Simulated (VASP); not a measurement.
# LiIn3 (Pm-3m) in VASP: single point with PBEsol

Aim: the single point of LiIn3 with PBEsol.

Everything below comes from runs of VASP 6.6.1. Logs are shortened: lines on timing, memory, paths and dates and some standing lists are left out, and cuts for length are marked.

## (1) The cell of the first run

It takes space group Pm-3m (No. 221, cubic). Conventional cell: a = 4.493 Å, b = 4.493 Å, c = 4.493 Å, α = 90.00°, β = 90.00°, γ = 90.00°. Li (site symmetry m-3m) has 12 In at 3.18 Å within 4.2 Å. In (site symmetry 4/mmm) has 4 Li at 3.18 Å and 8 In at 3.18 Å within 4.2 Å.

## (2) Single point, PBEsol

INCAR

```
PREC = Accurate
ENCUT = 520
EDIFF = 1E-6
ISMEAR = -1
SIGMA = 0.1
LREAL = F
LASPH = T
NELM = 80
ALGO = Normal
ISIF = 2
LWAVE = F
LCHARG = F
GGA = PS
NBANDS = 29
```

KPOINTS

```
Automatic mesh
0
Gamma
  5 5 5
```

POSCAR

```
LiIn3
1.0
    4.4928500000      0.0000000000      0.0000000000
    0.0000000000      4.4928500000      0.0000000000
    0.0000000000      0.0000000000      4.4928500000
Li In
1 3
Direct
    0.5000000000      0.5000000000      0.5000000000
    0.5000000000      0.0000000000      0.0000000000
    0.0000000000      0.5000000000      0.0000000000
    0.0000000000      0.0000000000      0.5000000000
```

Potentials or basis: VASP PAW PBE potentials, release 64 (Li_sv, In_d).

Command:

```bash
> cat potpaw_PBE.64/Li_sv/POTCAR potpaw_PBE.64/In_d/POTCAR > POTCAR
> mpirun -np 1 vasp_std > vasp.out
```

OUTCAR:

```text
PREC = Accurate
   ENCUT = 520
   EDIFF = 1E-6
   ISMEAR = -1
   LREAL = F
   LASPH = T
   NELM = 80
   ISIF = 2
   GGA = PS

 ion  position               nearest neighbor table
   1  0.500  0.500  0.500-   2 3.18   3 3.18   4 3.18   2 3.18   3 3.18   2 3.18   4 3.18   2 3.18
                             3 3.18   4 3.18   3 3.18   4 3.18
   2  0.500  0.000  0.000-   1 3.18   3 3.18   4 3.18   1 3.18   4 3.18   1 3.18   3 3.18   1 3.18
                             3 3.18   4 3.18   4 3.18   3 3.18
   3  0.000  0.500  0.000-   1 3.18   2 3.18   4 3.18   1 3.18   4 3.18   2 3.18   4 3.18   4 3.18
                             1 3.18   2 3.18   1 3.18   2 3.18
   4  0.000  0.000  0.500-   1 3.18   2 3.18   3 3.18   2 3.18   3 3.18   1 3.18   3 3.18   3 3.18
                             1 3.18   2 3.18   2 3.18   1 3.18

  LATTYP: Found a simple cubic cell.
 ALAT       =     4.4928500000

  Lattice vectors:

 A1 = (   4.4928500000,   0.0000000000,   0.0000000000)
 A2 = (   0.0000000000,   4.4928500000,   0.0000000000)
 A3 = (   0.0000000000,   0.0000000000,   4.4928500000)

Analysis of symmetry for initial positions (statically):
=====================================================================
 Subroutine PRICEL returns:
 Original cell was already a primitive cell.

 Routine SETGRP: Setting up the symmetry group for a
 simple cubic supercell.

 Subroutine GETGRP returns: Found 48 space group operations
 (whereof 48 operations were pure point group operations)
 out of a pool of 48 trial point group operations.

The static configuration has the point symmetry O_h .

Analysis of symmetry for dynamics (positions and initial velocities):
=====================================================================
 Subroutine PRICEL returns:
 Original cell was already a primitive cell.

 Routine SETGRP: Setting up the symmetry group for a
 simple cubic supercell.

 Subroutine GETGRP returns: Found 48 space group operations
 (whereof 48 operations were pure point group operations)
 out of a pool of 48 trial point group operations.

The dynamic configuration has the point symmetry O_h .

 Subroutine INISYM returns: Found 48 space group operations
 (whereof 48 operations are pure point group operations),
 and found     1 'primitive' translations

----------------------------------------------------------------------------------------

                                     Primitive cell

  volume of cell :      90.6913

  direct lattice vectors                    reciprocal lattice vectors
     4.492850000  0.000000000  0.000000000     0.222575871  0.000000000  0.000000000
     0.000000000  4.492850000  0.000000000     0.000000000  0.222575871  0.000000000
     0.000000000  0.000000000  4.492850000     0.000000000  0.000000000  0.222575871

  length of vectors
     4.492850000  4.492850000  4.492850000     0.222575871  0.222575871  0.222575871

  position of ions in fractional coordinates (direct lattice)
     0.500000000  0.500000000  0.500000000
     0.500000000  0.000000000  0.000000000
     0.000000000  0.500000000  0.000000000
     0.000000000  0.000000000  0.500000000

  ion indices of the primitive-cell ions
   primitive index   ion index
                 1           1
                 2           2
                 3           3
                 4           4

----------------------------------------------------------------------------------------

 KPOINTS: Automatic mesh

Automatic generation of k-mesh.
 Grid dimensions read from file:
 generate k-points for:    5    5    5

 Generating k-lattice:

  Cartesian coordinates                     Fractional coordinates (reciprocal lattice)
     0.044515174  0.000000000  0.000000000     0.200000000  0.000000000  0.000000000
     0.000000000  0.044515174  0.000000000     0.000000000  0.200000000  0.000000000
     0.000000000  0.000000000  0.044515174     0.000000000  0.000000000  0.200000000

  Length of vectors
     0.044515174  0.044515174  0.044515174

  Shift w.r.t. Gamma in fractional coordinates (k-lattice)
     0.000000000  0.000000000  0.000000000

 Subroutine IBZKPT returns following result:
 ===========================================

 Found     10 irreducible k-points:

 Following reciprocal coordinates:
            Coordinates               Weight
  0.000000  0.000000  0.000000      1.000000
  0.200000  0.000000  0.000000      6.000000
  0.400000  0.000000  0.000000      6.000000
  0.200000  0.200000  0.000000     12.000000
  0.400000  0.200000  0.000000     24.000000
  0.400000  0.400000  0.000000     12.000000
  0.200000  0.200000  0.200000      8.000000
  0.400000  0.200000  0.200000     24.000000
  0.400000  0.400000  0.200000     24.000000
  0.400000  0.400000  0.400000      8.000000
   k-points           NKPTS =     10   k-points in BZ     NKDIM =     10   number of bands    NBANDS=     29
   number of dos      NEDOS =    301   number of ions     NIONS =      4
   total plane-waves  NPLWV =  46656
   dimension x,y,z NGX =    36 NGY =   36 NGZ =   36
   dimension x,y,z NGXF=    72 NGYF=   72 NGZF=   72
   ions per type =               1   3
   NGX,Y,Z   is equivalent  to a cutoff of  13.32, 13.32, 13.32 a.u.
   NGXF,Y,Z  is equivalent  to a cutoff of  26.64, 26.64, 26.64 a.u.
 SYSTEM =  unknown system
   PREC   = accura    normal or accurate (medium, high low for compatibility)
   ISTART =      0    job   : 0-new  1-cont  2-samecut
   ICHARG =      2    charge: 1-file 2-atom 10-const
   ISPIN  =      1    spin polarized calculation?
   LNONCOLLINEAR =      F non collinear calculations
   LSORBIT =      F    spin-orbit coupling
   LASPH  =      T    aspherical Exc in radial PAW
   ENCUT  =  520.0 eV  38.22 Ry    6.18 a.u.   8.35  8.35  8.35*2*pi/ulx,y,z
   NELM   =     80;   NELMIN=  2; NELMDL= -5     # of ELM steps
   EDIFF  = 0.1E-05   stopping-criterion for ELM
   LREAL  =      F    real-space projection
   EDIFFG = 0.1E-04   stopping-criterion for IOM
   NSW    =      0    number of steps for IOM
   IBRION =     -1    ionic relax: 0-MD 1-quasi-New 2-CG
   NFREE  =      0    steps in history (QN), initial steepest desc. (CG)
   ISIF   =      2    stress and relaxation
   ISYM   =      2    0-nonsym 1-usesym 2-fastsym
   POTIM  = 0.5000    time-step for ionic-motion
   TEBEG  =    0.0;   TEEND  =   0.0 temperature during run
   PSTRESS=    0.0 pullay stress
   NELECT =      42.0000    total number of electrons
   NUPDOWN=      -1.0000    fix difference up-down
   EMIN   =  10.00;   EMAX   =-10.00  energy-range for DOS
   EFERMI =   0.00;   METHOD = LEGACY
   ISMEAR =    -1;   SIGMA  =   0.10  broadening in eV -4-tet -1-fermi 0-gaus
   EFERMI_NEDOS =   21; number of points for ismear=-14 and -15
   IALGO  =     38    algorithm
   IMIX   =      4    mixing-type and parameters
     AMIX     =   0.40;   BMIX     =  1.00
     AMIX_MAG =   1.60;   BMIX_MAG =  1.00
  volume/ion in A,a.u.               =      22.67       153.00
  Fermi-wavevector in a.u.,A,eV,Ry     =   1.266590  2.393508 21.827145  1.604250
  Thomas-Fermi vector in A             =   2.399783
   LORBIT       =      0    0 simple, 1 ext, 2 COOP (PROOUT), +10 PAW based schemes
   GGA     = PS    functional components
   LHFCALC =     F    Hartree Fock is set to
   AEXX    =    0.0000 exact exchange contribution
   IVDW    =     0    specifies the selected vdW correction
   LEPSILON=     F    determine dielectric tensor
   LRPA    =     F    only Hartree local field effects (RPA)
 non-spin polarized calculation
  energy-cutoff  :      520.00
  volume of cell :       90.69
 maximum number of plane-waves:      2469
 NGX is ok and might be reduce to    36
   NGX = 17   NGY = 17   NGZ = 17

 number of electron      42.0000048 magnetization

 Free energy of the ion-electron system (eV)
  ---------------------------------------------------
  ext. energy  EPLUGINS =         0.00000000
  ---------------------------------------------------
  free energy    TOTEN  =       -11.52750956 eV

  energy without entropy =      -11.43365633  energy(sigma->0) =      -11.48058294

 E-fermi :   6.7807     XC(G=0): -10.0927

 val. band max:        6.7793190794   @ k =   0.4000   0.2000   0.0000
 cond. band min:       6.7809744575   @ k =   0.2000   0.2000   0.0000
 fundamental gap:      0.0016553782
 Fermi energy:         6.7806917430

 k-point     1 :       0.0000    0.0000    0.0000
  band No.  band energies     occupation
      1     -39.4329      2.00000
      2      -8.0602      2.00000
      3      -8.0502      2.00000
      4      -8.0502      2.00000
      5      -8.0502      2.00000
      6      -7.8331      2.00000
[... 21 lines left out ...]
     28      12.3715      0.00000
     29      12.3715      0.00000

 k-point     2 :       0.2000    0.0000    0.0000
  band No.  band energies     occupation
      1     -39.4328      2.00000
      2      -8.0396      2.00000
      3      -8.0127      2.00000
      4      -7.9921      2.00000
      5      -7.9921      2.00000
      6      -7.8239      2.00000
[... 21 lines left out ...]
     28      12.5143      0.00000
     29      12.5143      0.00000

 k-point     3 :       0.4000    0.0000    0.0000
  band No.  band energies     occupation
      1     -39.4328      2.00000
      2      -8.0211      2.00000
      3      -7.9132      2.00000
      4      -7.8369      2.00000
      5      -7.8369      2.00000
      6      -7.8016      2.00000
[... 21 lines left out ...]
     28      13.5139      0.00000
     29      13.6088      0.00000

 k-point     4 :       0.2000    0.2000    0.0000
  band No.  band energies     occupation
      1     -39.4328      2.00000
      2      -8.0012      2.00000
      3      -7.9892      2.00000
      4      -7.9628      2.00000
      5      -7.9365      2.00000
      6      -7.8010      2.00000
[... 149 lines left out ...]
     28      12.6584      0.00000
     29      14.1960      0.00000

 k-point     9 :       0.4000    0.4000    0.2000
  band No.  band energies     occupation
      1     -39.4327      2.00000
      2      -7.9187      2.00000
      3      -7.8670      2.00000
      4      -7.8441      2.00000
      5      -7.8238      2.00000
      6      -7.8033      2.00000
[... 21 lines left out ...]
     28      14.4862      0.00000
     29      14.8802      0.00000

 k-point    10 :       0.4000    0.4000    0.4000
  band No.  band energies     occupation
      1     -39.4327      2.00000
      2      -7.9322      2.00000
      3      -7.8879      2.00000
      4      -7.8879      2.00000
      5      -7.8542      2.00000
      6      -7.8255      2.00000
[... 21 lines left out ...]
     28      15.9642      0.00000
     29      15.9887      0.00000

------------------------ aborting loop because EDIFF is reached ----------------------------------------

  FORCE on cell =-STRESS in cart. coord.  units (eV):
  Direction    XX          YY          ZZ          XY          YZ          ZX
  --------------------------------------------------------------------------------------
  -------------------------------------------------------------------------------------
  Total       -0.2348582     -0.2348582     -0.2348582      0.0000000      0.0000000     -0.0000000
  in kB       -4.1490684     -4.1490684     -4.1490684      0.0000000      0.0000000     -0.0000000
  external PRESSURE =      -4.1490684 kB  Pullay stress =       0.0000000 kB

 VOLUME and BASIS-vectors are now :
 -----------------------------------------------------------------------------
  energy-cutoff  :      520.00
  volume of cell :       90.69
      direct lattice vectors                 reciprocal lattice vectors
     4.492850000  0.000000000  0.000000000     0.222575871  0.000000000  0.000000000
     0.000000000  4.492850000  0.000000000     0.000000000  0.222575871  0.000000000
     0.000000000  0.000000000  4.492850000     0.000000000  0.000000000  0.222575871

 POSITION                                       TOTAL-FORCE (eV/Angst)
 -----------------------------------------------------------------------------------
      2.24642      2.24642      2.24642         0.000000      0.000000      0.000000
      2.24642      0.00000      0.00000         0.000000      0.000000      0.000000
      0.00000      2.24642      0.00000         0.000000      0.000000      0.000000
      0.00000      0.00000      2.24642         0.000000      0.000000      0.000000
 -----------------------------------------------------------------------------------
    total drift:                                0.000000      0.000000     -0.000000

  FREE ENERGIE OF THE ION-ELECTRON SYSTEM (eV)
  ---------------------------------------------------
  free  energy   TOTEN  =       -11.5275095587 eV

  energy  without entropy=      -11.4336563258  energy(sigma->0) =      -11.48058294
```

Wall time 33 s (1 thread of Intel Xeon 8259CL, shared host); peak memory 0.2 GiB.

What came out:

```
Free energy            : -11.5275 eV
Band gap on the k mesh : zero (band 21 reaches 7.92 eV, above the bottom of band 22 at 4.64 eV)
```

Levels at points of the mesh, in eV from the Fermi level:
| k point | band 18 | band 19 | band 20 | band 21 | band 22 | band 23 | band 24 | band 25 |
| --- | --- | --- | --- | --- | --- | --- | --- | --- |
| (0.00, 0.00, 0.00) | -1.75 | -1.75 | -1.75 | -1.51 | -1.51 | 2.71 | 5.04 | 5.04 |

Caveat: the cutoff is under 1.25 times the usual one of these potentials, so pressure, stress and relaxed cells hold a basis-set (Pulay) error; the PAW data sets were made with another functional, which shifts forces and pressure a little; spin-orbit coupling is left out, which moves the levels of the heavy elements.
